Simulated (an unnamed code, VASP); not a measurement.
**PtS2: VASP beside the unnamed code**

Wanted: the spread between two codes on one cell, functional and k mesh.

Calculated with the unnamed code; plane waves, with VASP 6.6.1 beside it; relaxation of cell and atoms at PBEsol with D3(BJ).

### Step 1. Set-up

The structure is trigonal, space group P-3m1 (No. 164). The conventional cell has a = 3.557 Å, b = 3.557 Å, c = 4.406 Å, α = 90.00°, β = 90.00°, γ = 120.00°. Nearest to Pt lie 6 S at 2.37 Å. Nearest to S lie 3 Pt at 2.37 Å. Farther neighbours and most contacts between anions are not listed.

Structure file:

```
Pt S
1.0
     3.55721    0.00000    0.00000
    -1.77861    3.08064    0.00000
     0.00000    0.00000    4.40589
Pt S
1 2
Direct
  0.00000 0.00000 0.00000
  0.66667 0.33333 0.73049
  0.33333 0.66667 0.26951
```

### Step 2. VASP: relaxation of cell and atoms, PBEsol with D3(BJ)

The relaxed volume is the usual yardstick between codes: its relative difference is about their pressure difference at one cell divided by the bulk modulus.

Lines of VASP's logs that name or quote its potential files are left out.

Input file INCAR:

```
SYSTEM = PtS2
PREC = Accurate
ENCUT = 500
EDIFF = 1E-07
NELM = 100
ISMEAR = 0
SIGMA = 0.03
LREAL = .FALSE.
ALGO = Normal
GGA = PS
IVDW = 12
NBANDS = 17
LASPH = .TRUE.
LORBIT = 11
LWAVE = .FALSE.
LCHARG = .FALSE.
KPAR = 4
IBRION = 2
NSW = 50
ISIF = 3
EDIFFG = -0.002
```

Input file POSCAR:

```
PtS2
1.0
    3.5572144728      0.0000000000      0.0000000000
   -1.7786072364      3.0806381001      0.0000000000
    0.0000000000      0.0000000000      4.4058903689
Pt S
1 2
Direct
    0.0000000000      0.0000000000      0.0000000000
    0.6666666667      0.3333333333      0.7304870034
    0.3333333333      0.6666666667      0.2695129966
```

Input file KPOINTS:

```
Automatic mesh
0
Gamma
9 9 4
0 0 0
```

The projector-augmented-wave data sets are Pt and S (PBE family, release 64).

On the command line:

```bash
mpirun -np 4 vasp_std
```

Numbers of over 12 decimals in the logs are rounded to 6 here.

The log of the run:

```text
[banner, memory and clock lines left out]
running    4 mpi-ranks, on    1 nodes
 distrk:  each k-point on    1 cores,    4 groups
 distr:  one band on    1 cores,    1 groups

 POSCAR found type information on POSCAR PtS
 POSCAR found :  2 types and       3 ions
|                                                                             |
|               ----> ADVICE to this user running VASP <----                  |
|                                                                             |
|     You enforced a specific xc type in the INCAR file but a different       |
|     [... a line on the potential file left out ...]
|     I HOPE YOU KNOW WHAT YOU ARE DOING!                                     |
|                                                                             |

 LDA part: xc-table for (Slater+PW92), standard interpolation
 POSCAR, INCAR and KPOINTS ok, starting setup
 FFT: planning ... GRIDC
 FFT: planning ... GRID_SOFT
 FFT: planning ... GRID
 WAVECAR not read
 entering main loop
       N       E                     dE             d eps       ncg     rms          rms(c)
DAV:   1     0.104974393868E+03    0.10497E+03   -0.10439E+04  1502   0.113E+03
DAV:   2    -0.136661051914E+02   -0.11864E+03   -0.11523E+03  1829   0.227E+02
DAV:   3    -0.181755702368E+02   -0.45095E+01   -0.44809E+01  1814   0.455E+01
DAV:   4    -0.182158825410E+02   -0.40312E-01   -0.40294E-01  1932   0.481E+00
DAV:   5    -0.182163978523E+02   -0.51531E-03   -0.51528E-03  1931   0.519E-01    0.196E+01
DAV:   6    -0.172072484212E+02    0.10091E+01   -0.66496E+00  1492   0.245E+01    0.130E+01
DAV:   7    -0.169813340174E+02    0.22591E+00   -0.12041E+00  1491   0.113E+01    0.601E+00
DAV:   8    -0.169529612375E+02    0.28373E-01   -0.69123E-02  1698   0.201E+00    0.128E+00
DAV:   9    -0.169494815932E+02    0.34796E-02   -0.86434E-03  1745   0.919E-01    0.230E-01
DAV:  10    -0.169495189730E+02   -0.37380E-04   -0.12888E-03  1727   0.243E-01    0.855E-02
DAV:  11    -0.169495297438E+02   -0.10771E-04   -0.38797E-05  1964   0.534E-02    0.399E-02
DAV:  12    -0.169495302320E+02   -0.48819E-06   -0.53815E-06  1699   0.224E-02    0.933E-03
DAV:  13    -0.169495305786E+02   -0.34666E-06   -0.95957E-07  1916   0.712E-03    0.344E-03
DAV:  14    -0.169495306262E+02   -0.47600E-07   -0.84286E-08   867   0.193E-03
   1 F= -.18188209E+02 E0= -.18188077E+02  d E =-.181882E+02
 curvature:   0.00 expect dE= 0.000E+00 dE for cont linesearch  0.000E+00
 trial: gam= 0.00000 g(F)=  0.498E-07 g(S)=  0.339E-06 ort = 0.000E+00 (trialstep = 0.100E+01)
 search vector abs. value=  0.388E-06
 reached required accuracy - stopping structural energy minimisation
```

OUTCAR, selected parts (step 2):

```text
ion  position               nearest neighbor table
   1  0.000  0.000  0.000-   2 2.37   3 2.37   3 2.37   2 2.37   2 2.37   3 2.37
   2  0.667  0.333  0.730-   1 2.37   1 2.37   1 2.37
   3  0.333  0.667  0.270-   1 2.37   1 2.37   1 2.37

  LATTYP: Found a hexagonal cell.
 ALAT       =     3.5572144728
 C/A-ratio  =     1.2385787820

 Subroutine GETGRP returns: Found 12 space group operations
 (whereof 12 operations were pure point group operations)

The static configuration has the point symmetry D_3d.

 Found     43 irreducible k-points:

   k-points           NKPTS =     43   k-points in BZ     NKDIM =     43   number of bands    NBANDS=     17

   dimension x,y,z NGX =    28 NGY =   28 NGZ =   32
   dimension x,y,z NGXF=    56 NGYF=   56 NGZF=   64

   ENCUT  =  500.0 eV  36.75 Ry    6.06 a.u.   6.49  6.49  8.03*2*pi/ulx,y,z

   NELECT =      22.0000    total number of electrons

 k-points in reciprocal lattice and weights: Automatic mesh
   0.00000000  0.00000000  0.00000000       0.003
   0.11111111  0.00000000  0.00000000       0.019
   0.22222222  0.00000000  0.00000000       0.019
   0.33333333  0.00000000  0.00000000       0.019
   0.44444444  0.00000000  0.00000000       0.019
   0.11111111  0.11111111  0.00000000       0.019
   0.22222222  0.11111111  0.00000000       0.037
   0.33333333  0.11111111  0.00000000       0.037
   0.44444444  0.11111111  0.00000000       0.019
[...]
0.33333333  0.22222222  0.50000000       0.037
   0.33333333  0.33333333  0.50000000       0.006

 average (electrostatic) potential at core
       1 -66.4826       2 -83.9223       3 -83.9223

 E-fermi :   8.9597

 k-point     1 :       0.0000    0.0000    0.0000
  band No.  band energies     occupation
    ...
      6       4.5009      2.00000
      7       4.5009      2.00000
      8       6.3683      2.00000
      9       7.2629      2.00000
     10       7.2629      2.00000
     11       9.2691      0.00000
     12       9.7793      0.00000
     13       9.7793      0.00000
     14      11.9126      0.00000
     15      14.1226      0.00000
    ...

 k-point     2 :       0.1111    0.0000    0.0000
  band No.  band energies     occupation
    ...
      7       4.3804      2.00000
      8       5.9069      2.00000
      9       7.0291      2.00000
     10       7.1077      2.00000
     11       8.4277      2.00000
     12       9.9516      0.00000
     13      10.2893      0.00000
     14      12.7633      0.00000
     15      14.7009      0.00000
     16      15.8157      0.00000
    ...

 k-point     3 :       0.2222    0.0000    0.0000
  band No.  band energies     occupation
    ...
      7       4.1539      2.00000
      8       5.1614      2.00000
      9       6.6313      2.00000
     10       6.6622      2.00000
     11       7.4907      2.00000
     12      10.4505      0.00000
     13      10.5202      0.00000
     14      13.8649      0.00000
     15      15.1736      0.00000
     16      16.5860      0.00000
    ...

 Edisp (eV)   -1.23868

  Total      -0.00262    -0.00262    -0.00272    -0.00000     0.00000     0.00000
  in kB      -0.08680    -0.08680    -0.09010    -0.00000     0.00000     0.00000
  external pressure =       -0.09 kB  Pullay stress =        0.00 kB

  energy-cutoff  :      500.00
  volume of cell :       48.28
      direct lattice vectors                 reciprocal lattice vectors
     3.557214473  0.000000000  0.000000000     0.281118838  0.162304037  0.000000000
    -1.778607236  3.080638100  0.000000000     0.000000000  0.324608074  0.000000000
     0.000000000  0.000000000  4.405890369     0.000000000  0.000000000  0.226968879

 POSITION                                       TOTAL-FORCE (eV/Angst)
 -----------------------------------------------------------------------------------
      0.00000      0.00000      0.00000         0.000000      0.000000      0.000000
      1.77861      1.02688      3.21845        -0.000000     -0.000000      0.000718
     -0.00000      2.05376      1.18744         0.000000      0.000000     -0.000718
 -----------------------------------------------------------------------------------
    total drift:                               -0.000000      0.000000      0.000000

  FREE ENERGIE OF THE ION-ELECTRON SYSTEM (eV)
  ---------------------------------------------------
  free  energy   TOTEN  =       -18.1882089258 eV

  energy  without entropy=      -18.1879446996  energy(sigma->0) =      -18.18807681

 reached required accuracy - stopping structural energy minimisation

 total charge
# of ion       s       p       d       tot
------------------------------------------
    1        0.709   0.811   8.024   9.544
    2        1.362   2.245   0.000   3.607
    3        1.362   2.245   0.000   3.607
--------------------------------------------------
tot          3.433   5.301   8.024  16.758

[... 3 further parts left out ...]
```

CONTCAR:

```
PtS2
   1.00000000000000
     3.5572144728000001    0.0000000000000000    0.0000000000000000
    -1.7786072364000001    3.0806381000999998    0.0000000000000000
     0.0000000000000000    0.0000000000000000    4.4058903688999997
  Pt              S
     1     2
Direct
     0.0000000000000000    0.0000000000000000    0.0000000000000000
     0.6666666667000030    0.3333333332999970    0.7304870034000004
     0.3333333332999970    0.6666666667000030    0.2695129965999996
```

### Step 3. The unnamed code: relaxation of cell and atoms, PBEsol with D3(BJ)

The unnamed code runs on its default PAW (the set named soft_2) files.

The same cell, functional, mesh and smearing now go to the unnamed code, which takes its cutoff from its data sets.

Input file input.yaml:

```yaml
crystal:
  lattice:
    - [3.5572144728, 0.0, 0.0]
    - [-1.7786072364, 3.0806381001, 0.0]
    - [0.0, 0.0, 4.4058903689]
  atoms:
    - { symbol: Pt, position: [0.0, 0.0, 0.0] }
    - { symbol: S, position: [0.6666666667, 0.3333333333, 0.7304870034] }
    - { symbol: S, position: [0.3333333333, 0.6666666667, 0.2695129966] }
hamiltonian:
  xc: pbesol
  pseudopotentials: { kind: paw }
  dispersion: d3bj
kpoints:
  mp_grid: { grid: [9, 9, 4] }
scf:
  occupations: { method: gaussian, width: 0.03 }
relax:
  f_tol: 0.01
  max_steps: 60
  cell: { stress_tol: 0.05 }
output:
  forces: true
  stress: true
```

On the command line:

```bash
dft run input.yaml --threads 4 --pin off --max-ram 9216MiB --backend cpu --events-out ev --progress --plain --runs-dir out
```

The log of the run:

```text
Engine: dft, aarch64-unknown-linux-gnu
Pseudopotentials: kind: paw
Pseudopotential: Pt, paw, valence charge 18, recommended cutoff 420 eV (normal), Pt.paw
Pseudopotential: S, paw, valence charge 6, recommended cutoff 420 eV (normal), S.paw
Functional definition: PBEsol
  exchange = pbesol_x
  correlation = pbesol_c
Crystal: 3 atoms, lattice volume = 48.282 Å³
Basis set: ecut = 420 eV, 921 PW (Γ), exchange–correlation on 48×48×60 points (8 copies of the dense FFT grid, shifted against one another)
Bands: 19, of which v1, the nominal top of the filled ones, is band 15 counted from 1 (14 counted from 0)
Symmetry: 12 space group operations
Space group: P-3m1 (ITA 164), of the structure as read, at distance tolerance 3.6e-5 Å
k-points: 43 of 324
Non-local potential: Pt, projectors of the file, l = 0: 3, l = 1: 2, l = 2: 2, l = 3: 1
Non-local potential: S, projectors of the file, l = 0: 2, l = 1: 2, l = 2: 2
PAW form: soft (Blöchl's): semilocal exchange-correlation on the pseudo side does not see the compensation charge
PAW frozen core: Pt, regenerated for the run's functional, and the local potential with it (the file was generated under x = pbe(κ = 0.804, μ = 0.219515), c = pbe(β = 0.066725))
PAW frozen core: S, regenerated for the run's functional, and the local potential with it (the file was generated under x = pbe(κ = 0.804, μ = 0.219515), c = pbe(β = 0.066725))
PAW one-centre angular grid: Pt, 590 points (default); XC on 64 Gauss nodes
PAW one-centre angular grid: S, 110 points (default); XC on 64 Gauss nodes
Initial density: superposition of atomic densities (neutral atoms: chi_scale 0, normalization atom), corrected by the library's trained network
Initial wavefunctions: pseudopotential atomic-orbital guess
Functional: x = pbesol(κ = 0.804, μ = 0.123457), c = pbesol(β = 0.046)
SCF iter   1: F=—  HF=-14156.079821 eV  |F-HF|=—  |Δ(HF+E_count)|=         —  Δρ=4.96e-3  dr2=1.16e-2  ethr=1.77e-3  ⟨swp⟩=5.5  Hψ=4039  notcnv=0
preconditioner: auto → Resta (q_TF=auto, 2.520 Å⁻¹)  ε∞=7.4  [insulator: Δε(μ)=0.259 eV  Ē_g=9.897 eV  σ=0.030 eV  W_gap=0.93  n_scr=20 (ndim 8)  ℏωp=25.1 eV  f_vac=0.000  D(μ)=0.59/eV (n_scr^D=2)  ε∞_Penn≈7.4]
SCF iter   2: F=—  HF=-14156.078111 eV  |F-HF|=—  |Δ(HF+E_count)|=   1.71e-3  Δρ=2.79e-3  dr2=4.05e-3  ethr=3.87e-5  ⟨swp⟩=2.1  Hψ=1496  notcnv=0
SCF iter   3: F=—  HF=-14156.077213 eV  |F-HF|=—  |Δ(HF+E_count)|=   8.98e-4  Δρ=4.21e-4  dr2=6.65e-5  ethr=1.35e-5  ⟨swp⟩=2.0  Hψ=1447  notcnv=0
SCF iter   4: F=—  HF=-14156.077265 eV  |F-HF|=—  |Δ(HF+E_count)|=   5.23e-5  Δρ=1.32e-4  dr2=8.18e-6  ethr=2.22e-7  ⟨swp⟩=2.0  Hψ=1266  notcnv=0
SCF iter   5: F=—  HF=-14156.077270 eV  |F-HF|=—  |Δ(HF+E_count)|=   5.00e-6  Δρ=2.41e-5  dr2=2.54e-7  ethr=2.73e-8  ⟨swp⟩=2.3  Hψ=1213  notcnv=0
SCF iter   6: F=-14156.077270 eV  HF=-14156.077270 eV  |F-HF|=2.54e-9  |Δ(HF+E_count)|=   2.27e-7  Δρ=3.81e-6  dr2=6.26e-9  ethr=3.33e-10  ⟨swp⟩=4.0  Hψ=2753  notcnv=0
SCF 1 converged in 6 iterations: F = -14156.077270 eV  dr2 = 6.26e-9
  greatest PAW one-centre occupation: 1.000 electrons in one spin orbital (limit 2), on the Pt atom at site 0 (counted from 0), in its partial waves of l = 0
relax step   1: F+E_penalty+E_count = -14156.07727046 eV  Δ(F+E_penalty+E_count) = +0.000e0 eV  max|allowed force component| = 2.933e-2 eV/Å  Δτ_max = 0.0000 Å  P = +0.239 GPa  Ω = 48.282 Å³  (6 SCF iters, dr2 threshold 1.00e-7 eV, accepted)
[...]
relax step   2: F+E_penalty+E_count = -14156.07737533 eV  Δ(F+E_penalty+E_count) = -1.049e-4 eV  max|allowed force component| = 2.705e-4 eV/Å  Δτ_max = 0.0018 Å  P = -0.059 GPa  Ω = 48.300 Å³  energy of the carried Pulay correction = -3.586e-6 eV  (6 SCF iters, dr2 threshold 2.48e-7 eV, accepted)
[...]
relax step   3: F+E_penalty+E_count = -14156.07738980 eV  Δ(F+E_penalty+E_count) = -1.446e-5 eV  max|allowed force component| = 2.915e-3 eV/Å  Δτ_max = 0.0010 Å  P = +0.003 GPa  Ω = 48.256 Å³  energy of the carried Pulay correction = +5.130e-6 eV  (6 SCF iters, dr2 threshold 9.24e-9 eV, accepted)
[...]
relax step   4: F+E_penalty+E_count = -14156.07738622 eV  Δ(F+E_penalty+E_count) = +3.577e-6 eV  max|allowed force component| = 2.917e-3 eV/Å  Δτ_max = 0.0000 Å  P = +0.003 GPa  Ω = 48.256 Å³  stress off target by 1.46e-2 GPa  SCF on the basis re-selected at this cell (its energy is not comparable with the rows above)  (7 SCF iters)
basis re-selected at this cell: Δ(F+E_penalty+E_count) = +3.577e-6 eV, ΔP = -0.000 GPa vs the last step (what re-selecting the basis moved, of the pressure what is left beyond the Pulay correction that the steps carried, after the strain that the cell walked since its last selection, with what the two solves' SCF thresholds leave and, on support functions, any second-order correction that the steps lacked; it is no m [...]
SCF converged after 7 iterations
Free energy (F): -14156.077386 eV
Harris-Foulkes:  -14156.077386 eV  (|F-HF|=3.64e-12)
Internal energy: -14156.077123 eV  (E = F + TS)
E sigma→0 (E₀):  -14156.077255 eV
Entropy (-TS):   -0.000263 eV (-0.088 meV/atom)
Fermi energy:    13.748530 eV
--- Per-component energies (eV) ---
  E_band       = -255.178669
  E_kinetic    = 853.277436
  E_local      = -2599.380182  (includes V_loc(G=0)·N_el)
  E_nonlocal   = 259.040757
  E_hartree    = 1005.920267
  E_xc         = -454.102994
  E_vxc        = -479.249860  (∫ρ·V_xc dr)
  E_paw        = -10484.207414  (= ΣΔE_a)
  E_vpaw       = -300.707529  (= ΣTr[D̂ρ^β])
  E_aug_tail   = 0.000174  (compensation charges beyond the density's cutoff)
  E_ewald      = -2735.796357
  E_disp       = -1.239691  (pairwise vdW)
  E_core_change = 0.410880  (= ΣΔE_core)
  E_smearing   = -0.000263  (= −TS)
  E_closure    = 0.000000  (closes the sum)
  Σ components = -14156.077386   (vs F -14156.077386, Δ=0.00e0)
--- Forces (eV/Å), atoms counted from 1 ---
  atom   1  Pt    -0.00000000    -0.00000000     0.00000000
  atom   2  S      0.00000000     0.00000000     0.00291718
  atom   3  S     -0.00000000     0.00000000    -0.00291718
  max |Σ_I F_I| component: 2.31e-18 eV/Å
--- Stress (GPa, compression-positive) ---
        0.011209       0.000000      -0.000000
        0.000000       0.011209      -0.000000
       -0.000000      -0.000000      -0.014577
  P = ⅓ Tr σ = 0.0026 GPa (0.026 kbar)
--- Relaxed structure (3 steps of the walk, 3 accepted, 1 SCFs on fresh bases) ---
  F+E_penalty+E_count = -14156.07738622 eV   max|allowed force component| = 2.917e-3 eV/Å   (the final SCF, on the basis selected at the relaxed cell)
  cell:  # Å, volume = 48.2564 Å³
    - [3.559473, 0, 3.058365525202215e-19]
    - [-1.779736, 3.082594, -1.5291827626012754e-19]
    - [3.7880266470346848e-19, 0, 4.397975]
  atoms:
    - { symbol: Pt, position: [0, 0, 0] }
    - { symbol: S, position: [0.666667, 0.333333, 0.729865] }
    - { symbol: S, position: [0.333333, 0.666667, 0.270135] }
```

It took 2.4 s on 4 threads of Arm Neoverse V1, shared host; peak memory 0.36 GiB; 8.2 s of CPU time.

### Step 4. Side by side

Known differences besides the PAW data sets themselves: both relaxations stop at a tolerance, which leaves soft axes loose, and VASP keeps its plane-wave basis; the data sets hold 30 valence electrons in the unnamed code (default PAW (the set named soft_2) files) and 22 in VASP; the cutoff is 420 eV in the unnamed code and 500 eV in VASP; the unnamed code makes its cores anew for this functional, VASP keeps those of its PBE data sets; the unnamed code adds a Pulay correction to the stress that steers its cell, VASP none. Total energies have different zeros and are not compared.

Compared:

```
                                         quantity  unnamed  VASP  difference
                                      volume (Å³)   48.26  48.28     -0.05 %
edge a after relaxation, in the typed setting (Å)   3.559  3.557     +0.06 %
edge c after relaxation, in the typed setting (Å)   4.398  4.406     -0.18 %
```

The walks stopped with 0.00 GPa left in the unnamed code and -0.01 GPa in VASP; each walk ends within a tolerance, so the volume difference is uncertain by about these residues over the bulk modulus, most in soft cells.

### Step 5. What came out

```json
{"difference in edge c after relaxation, in the typed setting (relaxation of cell and atoms, PBEsol with D3(BJ))": "-0.18 %"}
```

The difference in edge c after relaxation, in the typed setting is -0.18 % (relaxation of cell and atoms, PBEsol with D3(BJ)), within the 1.2 % picked in this series as the mark of a large difference, as far as the stopping tolerances let one tell. Differences of this kind measure data sets and numerical settings, not the functional's error against experiment.

[Lines on the potential files, build, host, timing and source positions are cut from VASP's logs without a mark.]

[Logs are printed without paths, hosts, clocks, repeated set-up lines and the standing remarks that a program may print on its own settings, such as how far it seeks lower states.]

[Hosts, paths, dates, database ids (printed as entryN), source tags and the programs' standing remarks are cut or masked in the printed files.]
